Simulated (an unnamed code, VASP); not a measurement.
# MoSe2 in two plane-wave programs, part 2 of 2

Wanted: the spread between two codes on one cell, functional and k mesh.  The cell comes out of the VASP series on this material, whose earlier steps may have relaxed, scaled or displaced it; both programs get it as it stands.

VASP 6.6.1 and the unnamed code.

So far. Step 4 (Side by side): The walks stopped with 0.00 GPa left in the unnamed code and 0.02 GPa in VASP; each walk ends within a tolerance, so the volume difference is uncertain by about these residues over the bulk modulus, most in soft cells.

### 5. The unnamed code: zone-centre phonons, PBE with D3(BJ)

Level of this step: the unnamed code beside VASP: Kohn-Sham DFT, plane waves, PBE with D3(BJ) (unnamed code).

Second derivatives magnify differences that forces hide, and they need a tight electronic threshold.

The cell comes out of the VASP series on this material, whose earlier steps may have relaxed, scaled or displaced it; both programs get it as it stands.

Input file input.yaml:

```yaml
crystal:
  lattice:
    - [3.2752663999, 0.0, 0.0]
    - [-1.6376332, 2.8364639065, 0.0]
    - [0.0, 0.0, 12.6966344002]
  atoms:
    - { symbol: Mo, position: [0.3333333333, 0.6666666667, 0.25] }
    - { symbol: Mo, position: [0.6666666667, 0.3333333333, 0.75] }
    - { symbol: Se, position: [0.3333333333, 0.6666666667, 0.6180149227] }
    - { symbol: Se, position: [0.6666666667, 0.3333333333, 0.1180149227] }
    - { symbol: Se, position: [0.3333333333, 0.6666666667, 0.8819850773] }
    - { symbol: Se, position: [0.6666666667, 0.3333333333, 0.3819850773] }
hamiltonian:
  xc: pbe
  pseudopotentials: { kind: paw }
  dispersion: d3bj
kpoints:
  mp_grid: { grid: [15, 15, 4] }
scf:
  occupations: { method: gaussian, width: 0.05 }
phonons:
  method: dfpt
  qpoints: [[0, 0, 0]]
```

Started as:

```sh
> dft run input.yaml --threads 4 --pin off --max-ram 9216MiB --backend cpu --events-out ev --progress --plain --runs-dir out
```

Numbers of over 12 decimals in the logs are rounded to 6 here.

The log of the run:

```text
[...]
Crystal: 6 atoms, lattice volume = 117.954 Å³
Basis set: ecut = 420 eV, 2347 PW (Γ), exchange–correlation on 48×48×180 points (8 copies of the dense FFT grid, shifted against one another)
Bands: 56, of which v1, the nominal top of the filled ones, is band 46 counted from 1 (45 counted from 0)
Symmetry: 24 space group operations
k-points: 248 of 900 (irreducible under 2 space group operations, time reversal used)
[...]
non-analytic LO–TO correction: not included (Born effective charges unavailable; polar crystals: no LO–TO splitting at Γ)
--- Phonons (arbitrary-q DFPT): 1 explicit q-point ---
  q = [0, 0, 0] (of the zone-centre solve; hermiticity 1.51e-6, symmetrization 4.08e-7): -0.00 0.00 0.00 30.90 30.90 53.11 165.04 165.04 167.42 167.42 237.50 244.23 281.89 281.89 282.15 282.15 345.66 349.61
  sum rule: each row above includes the acoustic sum rule's correction from the zone centre's row sums; it moved no ω² by more than (0.30 cm⁻¹)²
[key lines of the parts left out:]
SCF converged after 10 iterations
Free energy (F): -31795.173735 eV
Fermi energy:    13.296713 eV
```

It took 4.1 min on 4 threads of Arm Neoverse V1, shared host; peak memory 4.5 GiB; 16 min of CPU time.

### 6. VASP: zone-centre phonons, PBE with D3(BJ)

The same cell, functional, mesh and smearing now go to VASP, with its own data sets and cutoff.

Input file INCAR:

```
SYSTEM = MoSe2
PREC = Accurate
ENCUT = 400
EDIFF = 1E-08
NELM = 100
ISMEAR = 0
SIGMA = 0.05
LREAL = .FALSE.
ALGO = Normal
GGA = PE
IVDW = 12
NBANDS = 32
LASPH = .TRUE.
LORBIT = 11
LWAVE = .FALSE.
LCHARG = .FALSE.
KPAR = 4
IBRION = 6
NFREE = 2
POTIM = 0.015
ISIF = 2
NSW = 1
```

Input file POSCAR:

```
MoSe2
1.0
    3.2752663999      0.0000000000      0.0000000000
   -1.6376332000      2.8364639065      0.0000000000
    0.0000000000      0.0000000000     12.6966344002
Mo Se
2 4
Direct
    0.3333333333      0.6666666667      0.2500000000
    0.6666666667      0.3333333333      0.7500000000
    0.3333333333      0.6666666667      0.6180149227
    0.6666666667      0.3333333333      0.1180149227
    0.3333333333      0.6666666667      0.8819850773
    0.6666666667      0.3333333333      0.3819850773
```

Input file KPOINTS:

```
Automatic mesh
0
Gamma
15 15 4
0 0 0
```

Potentials, in the order of the species: Mo_sv and Se (PBE family, release 64).

Started as:

```sh
> mpirun -np 4 vasp_std
```

The log of the run:

```text
[... set-up lines as in an earlier step ...]
 entering main loop
       N       E                     dE             d eps       ncg     rms          rms(c)
DAV:   1     0.373444275392E+03    0.37344E+03   -0.25688E+04  5976   0.124E+03
DAV:   2    -0.224791255678E+02   -0.39592E+03   -0.38564E+03  6536   0.339E+02
DAV:   3    -0.413614017199E+02   -0.18882E+02   -0.18718E+02  6504   0.652E+01
DAV:   4    -0.417141640126E+02   -0.35276E+00   -0.35165E+00  6320   0.847E+00
[...]
DAV:  15    -0.397922817549E+02   -0.54994E-07   -0.31799E-07  5648   0.265E-03    0.327E-03
DAV:  16    -0.397922817537E+02    0.12387E-08   -0.17679E-07  6696   0.224E-03    0.298E-04
DAV:  17    -0.397922817514E+02    0.22674E-08   -0.57529E-09  4120   0.363E-04
   1 F= -.42678685E+02 E0= -.42678685E+02  d E =-.396195E-17
[... from here on, the cycles between the ionic steps are left out ...]
   2 F= -.42676704E+02 E0= -.42676704E+02  d E =-.157585E-17
   3 F= -.42676704E+02 E0= -.42676704E+02  d E =-.157369E-17
   4 F= -.42675676E+02 E0= -.42675676E+02  d E =-.678402E-17
   5 F= -.42675676E+02 E0= -.42675676E+02  d E =-.677792E-17
   6 F= -.42677737E+02 E0= -.42677737E+02  d E =-.248087E-17
   7 F= -.42677737E+02 E0= -.42677737E+02  d E =-.248185E-17
   8 F= -.42676809E+02 E0= -.42676809E+02  d E =-.599924E-18
   9 F= -.42677110E+02 E0= -.42677110E+02  d E =-.350017E-16
 Finite differences progress:
  Degree of freedom:   4/  4
  Displacement:        2/  2
  Total:               8/  8
```

OUTCAR, selected parts (step 6):

```text
  FREE ENERGIE OF THE ION-ELECTRON SYSTEM (eV)
  ---------------------------------------------------
  free  energy   TOTEN  =       -42.6771096465 eV

  energy  without entropy=      -42.6771096465  energy(sigma->0) =      -42.67710965

[... 1 further part left out ...]
```

The last energy, forces, stress and levels in OUTCAR belong to the last displaced cell, not to the cell of POSCAR.

### 7. Differences

What differs besides the data sets and the points named for the pairs above, as far as they apply: the unnamed code takes the dispersion share of the force constants at frozen C6 weights, VASP differentiates the full forces; VASP uses finite displacements, the unnamed code perturbation theory. Total energies have different zeros and are not compared.

The two programs side by side:

| quantity | unnamed code | VASP | difference |
| --- | --- | --- | --- |
| mode 4 to 5 (cm⁻¹) | 30.9 | 31.3 | -0.4 |
| mode 6 (cm⁻¹) | 53.1 | 53.5 | -0.72 % |
| mode 7 to 8 (cm⁻¹) | 165.0 | 165.3 | -0.14 % |
| mode 9 to 10 (cm⁻¹) | 167.4 | 167.7 | -0.14 % |
| mode 11 (cm⁻¹) | 237.5 | 238.2 | -0.31 % |
| mode 12 (cm⁻¹) | 244.2 | 245.0 | -0.30 % |
| mode 13 to 14 (cm⁻¹) | 281.9 | 282.3 | -0.15 % |
| mode 15 to 16 (cm⁻¹) | 282.1 | 282.6 | -0.15 % |
| mode 17 (cm⁻¹) | 345.7 | 346.8 | -0.32 % |
| mode 18 (cm⁻¹) | 349.6 | 350.8 | -0.33 % |

### 8. What came out

* difference in volume (relaxation of cell and atoms, PBE with D3(BJ)): 0.38 %
* difference in mode 4 to 5 (zone-centre phonons, PBE with D3(BJ)): -0.44 cm⁻¹
* difference in mode 6 (zone-centre phonons, PBE with D3(BJ)): -0.7 %

**Reading.** The difference in volume is 0.38 % (relaxation of cell and atoms, PBE with D3(BJ)), within the 1.2 % picked in this series as the mark of a large difference, as far as the stopping tolerances let one tell. Among the rows given in per cent, the largest difference of the zone-centre phonons, PBE with D3(BJ) pair is in mode 6, -0.7 %. 1 further run on this material is not shown. Differences of this kind measure data sets and numerical settings, not the functional's error against experiment.

[Lines on the potential files, build, host, timing and source positions are cut from VASP's logs without a mark.]

[Logs are printed without paths, hosts, clocks, repeated set-up lines and the standing remarks that a program may print on its own settings, such as how far it seeks lower states.]

[Hosts, paths, dates, database ids (printed as entryN), source tags and the programs' standing remarks are cut or masked in the printed files.]
